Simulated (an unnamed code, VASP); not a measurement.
# Cross-check of YN between VASP and the unnamed code, part 2 of 2

One calculation is typed for both programs; each brings its own data sets. How far apart do they land? The structure shown is the end of the unnamed-code relaxation below.

VASP 6.6.1 and the unnamed code.

So far: The starting structure; the unnamed code: relaxation, HSE06.

## (3) VASP: single point, HSE06

Level of this step: HSE06; plane waves and PAW (Y_sv, N) (VASP).

The same cell, functional, mesh and smearing now go to VASP, with its own data sets.

Lines of VASP's logs that name or quote its potential files are left out.

The run reads the wave functions of an earlier VASP run, which isn't shown here.

File INCAR:

```
SYSTEM = YN
PREC = Accurate
ENCUT = 520
EDIFF = 1E-06
NELM = 100
ISMEAR = 0
SIGMA = 0.01
LREAL = .FALSE.
ALGO = Normal
LHFCALC = .TRUE.
AEXX = 0.25
GGA = PE
HFSCREEN = 0.208
LASPH = .TRUE.
NBANDS = 14
PRECFOCK = Fast
LORBIT = 11
LWAVE = .FALSE.
LCHARG = .FALSE.
KPAR = 8
ISIF = 2
```

File POSCAR:

```
YN
1.0
    0.0000000000      2.4411738447      2.4411738447
    2.4411738447      0.0000000000      2.4411738447
    2.4411738447      2.4411738447      0.0000000000
Y N
1 1
Direct
    0.0000000000      0.0000000000      0.0000000000
    0.5000000000      0.5000000000      0.5000000000
```

File KPOINTS:

```
Automatic mesh
0
Gamma
6 6 6
0 0 0
```

PAW data sets: Y_sv and N (PBE family, release 64).

The run is started by

```
$ mpirun -np 8 vasp_std
```

Numbers of over 12 decimals in the logs are rounded to 6 here.

Output:

```text
[banner, memory and clock lines left out]
running    8 mpi-ranks, on    1 nodes
 distrk:  each k-point on    1 cores,    8 groups
 distr:  one band on    1 cores,    1 groups

 POSCAR found type information on POSCAR Y N
 POSCAR found :  2 types and       2 ions
|                                                                             |
|           W    W    AA    RRRRR   N    N  II  N    N   GGGG   !!!           |
|           W    W   A  A   R    R  NN   N  II  NN   N  G    G  !!!           |
|           W    W  A    A  R    R  N N  N  II  N N  N  G       !!!           |
|           W WW W  AAAAAA  RRRRR   N  N N  II  N  N N  G  GGG   !            |
|           WW  WW  A    A  R   R   N   NN  II  N   NN  G    G                |
|           W    W  A    A  R    R  N    N  II  N    N   GGGG   !!!           |
|                                                                             |
|     For optimal performance we recommend to set                             |
|       NCORE = 2 up to number-of-cores-per-socket                            |
|     NCORE specifies how many cores store one orbital (NPAR=cpu/NCORE).      |
|     This setting can greatly improve the performance of VASP for DFT.       |
|     The default, NCORE=1 might be grossly inefficient on modern             |
|     multi-core architectures or massively parallel machines. Do your        |
|     Unfortunately you need to use the default for GW and RPA                |
|     calculations (for HF NCORE is supported but not extensively tested      |
|     yet).                                                                   |
|                                                                             |

 LDA part: xc-table for (Slater+PW92), standard interpolation
 found WAVECAR, reading the header
 POSCAR, INCAR and KPOINTS ok, starting setup
 FFT: planning ... GRIDC
 FFT: planning ... GRID_SOFT
 FFT: planning ... GRID
 reading WAVECAR
 the WAVECAR file was read successfully
 initial charge from wavefunction
 entering main loop
       N       E                     dE             d eps       ncg     rms          rms(c)
DAV:   1    -0.212862915566E+02   -0.21286E+02   -0.32932E-01   472   0.474E+00    0.143E+00
DAV:   2    -0.212834318879E+02    0.28597E-02   -0.21364E-02   556   0.135E+00    0.122E+00
DAV:   3    -0.212825605747E+02    0.87131E-03   -0.33695E-03   608   0.530E-01    0.101E+00
DAV:   4    -0.212819231243E+02    0.63745E-03   -0.78256E-04   562   0.226E-01    0.613E-01
DAV:   5    -0.212817806864E+02    0.14244E-03   -0.30956E-04   562   0.127E-01    0.329E-01
DAV:   6    -0.212817351513E+02    0.45535E-04   -0.34226E-05   682   0.515E-02    0.201E-01
DAV:   7    -0.212817230802E+02    0.12071E-04   -0.96528E-06   698   0.274E-02    0.131E-01
DAV:   8    -0.212817203830E+02    0.26972E-05   -0.29974E-06   562   0.157E-02    0.787E-02
DAV:   9    -0.212817194005E+02    0.98251E-06   -0.12140E-06   338   0.101E-02
   1 F= -.21281719E+02 E0= -.21281719E+02  d E =-.826530E-25
```

From OUTCAR (step 3):

```text
ion  position               nearest neighbor table
   1  0.000  0.000  0.000-   2 2.44   2 2.44   2 2.44   2 2.44   2 2.44   2 2.44
   2  0.500  0.500  0.500-   1 2.44   1 2.44   1 2.44   1 2.44   1 2.44   1 2.44

  LATTYP: Found a face centered cubic cell.
 ALAT       =     4.8823476894

 Subroutine GETGRP returns: Found 48 space group operations
 (whereof 48 operations were pure point group operations)

The static configuration has the point symmetry O_h .

 Found     16 irreducible k-points:

   k-points           NKPTS =     16   k-points in BZ     NKDIM =    216   number of bands    NBANDS=     14

   dimension x,y,z NGX =    28 NGY =   28 NGZ =   28
   dimension x,y,z NGXF=    56 NGYF=   56 NGZF=   56

   ENCUT  =  520.0 eV  38.22 Ry    6.18 a.u.   6.42  6.42  6.42*2*pi/ulx,y,z

   NELECT =      16.0000    total number of electrons

 k-points in reciprocal lattice and weights: Automatic mesh
   0.00000000  0.00000000  0.00000000       0.005
   0.16666667  0.00000000  0.00000000       0.037
   0.33333333  0.00000000  0.00000000       0.037
   0.50000000  0.00000000  0.00000000       0.019
   0.16666667  0.16666667  0.00000000       0.028
   0.33333333  0.16666667  0.00000000       0.111
   0.50000000  0.16666667  0.00000000       0.111
  -0.33333333  0.16666667  0.00000000       0.111
  -0.16666667  0.16666667  0.00000000       0.056
[...]
-0.33333333  0.33333333  0.16666667       0.111
  -0.33333333  0.50000000  0.16666667       0.056

  exchange ACFDT corr.  =         0.00000000  see jH, gK, PRB 81, 115126

 average (electrostatic) potential at core
       1 -30.2618       2 -57.4265

 E-fermi :   3.6380

 k-point     1 :       0.0000    0.0000    0.0000
  band No.  band energies     occupation
    ...
      4     -18.2623      2.00000
      5     -10.8481      2.00000
      6       3.5685      2.00000
      7       3.5685      2.00000
      8       3.5685      2.00000
      9       7.8853      0.00000
     10       7.8853      0.00000
     11       7.8853      0.00000
     12       8.8796      0.00000
     13       9.8968      0.00000
    ...

 k-point     2 :       0.1667    0.0000    0.0000
  band No.  band energies     occupation
    ...
      4     -18.2830      2.00000
      5     -10.3296      2.00000
      6       2.0502      2.00000
      7       2.7240      2.00000
      8       2.7240      2.00000
      9       8.0535      0.00000
     10       8.5782      0.00000
     11       8.5782      0.00000
     12      10.3494      0.00000
     13      11.2668      0.00000
    ...

 k-point     3 :       0.3333    0.0000    0.0000
  band No.  band energies     occupation
    ...
      4     -18.3239      2.00000
      5      -9.3341      2.00000
      6      -0.0547      2.00000
      7       1.5543      2.00000
      8       1.5543      2.00000
      9       9.0230      0.00000
     10      10.2441      0.00000
     11      10.2441      0.00000
     12      12.1682      0.00000
     13      13.8671      0.00000
    ...

  Total       -0.0658911     -0.0658911     -0.0658911      0.0000000      0.0000000      0.0000000
  in kB       -3.6283668     -3.6283668     -3.6283668      0.0000000      0.0000000      0.0000000
  external PRESSURE =      -3.6283668 kB  Pullay stress =       0.0000000 kB

  energy-cutoff  :      520.00
  volume of cell :       29.10
      direct lattice vectors                 reciprocal lattice vectors
     0.000000000  2.441173845  2.441173845    -0.204819497  0.204819497  0.204819497
     2.441173845  0.000000000  2.441173845     0.204819497 -0.204819497  0.204819497
     2.441173845  2.441173845  0.000000000     0.204819497  0.204819497 -0.204819497

 POSITION                                       TOTAL-FORCE (eV/Angst)
 -----------------------------------------------------------------------------------
      0.00000      0.00000      0.00000         0.000000     -0.000000      0.000000
      2.44117      2.44117      2.44117         0.000000      0.000000     -0.000000
 -----------------------------------------------------------------------------------
    total drift:                               -0.000000     -0.000000     -0.000000

  FREE ENERGIE OF THE ION-ELECTRON SYSTEM (eV)
  ---------------------------------------------------
  free  energy   TOTEN  =       -21.2817194005 eV

  energy  without entropy=      -21.2817194005  energy(sigma->0) =      -21.28171940

 total charge
# of ion       s       p       d       f       tot
--------------------------------------------------
    1        2.188   6.552   0.996   0.103   9.839
    2        1.240   2.438   0.000   0.000   3.678
--------------------------------------------------
tot          3.428   8.989   0.996   0.103  13.517

[... 3 further parts left out ...]
```

The run ends at a pressure of -0.36 GPa.

## (4) Differences

Known differences besides the potentials themselves: exact exchange at q = 0 is treated differently, which shows on coarse meshes; VASP keeps PBE cores, the unnamed code makes them for the functional; the cutoff is 420 eV in the unnamed code and 520 eV in VASP; the unnamed code's pressure holds a Pulay correction, VASP's none; VASP takes a coarser grid for exact exchange (PRECFOCK = Fast). Total energies have different zeros and are not compared.

The two programs side by side:

```
              quantity  unnamed  VASP  difference
        pressure (GPa)    0.00  -0.36       +0.37
gap on the k mesh (eV)   1.080  1.080       0.000
```

A gap on the mesh is an upper bound, since the band edges may lie between its points.

## (5) Outcome

```
difference in gap on the k mesh (single point, HSE06) : 4.6e-4 eV
```

In words: The difference in gap on the k mesh is 4.6e-4 eV (single point, HSE06), within the 0.08 eV picked in this series as the mark of a large difference. 1 further pair of this series is not shown here. Such differences can come from data sets, numerical settings and the points named under the comparisons, not from the functional's error against experiment.

[Lines on the potential files, build, host, timing and source positions are cut from VASP's logs without a mark.]

[Logs are printed without paths, hosts, clocks, repeated set-up lines and the standing remarks that a program may print on its own settings, such as how far it seeks lower states.]

[Hosts, paths, dates, database ids (printed as entryN), source tags and the programs' standing remarks are cut or masked in the printed files.]

[VASP runs that did not converge can be left out without a line of their own.]
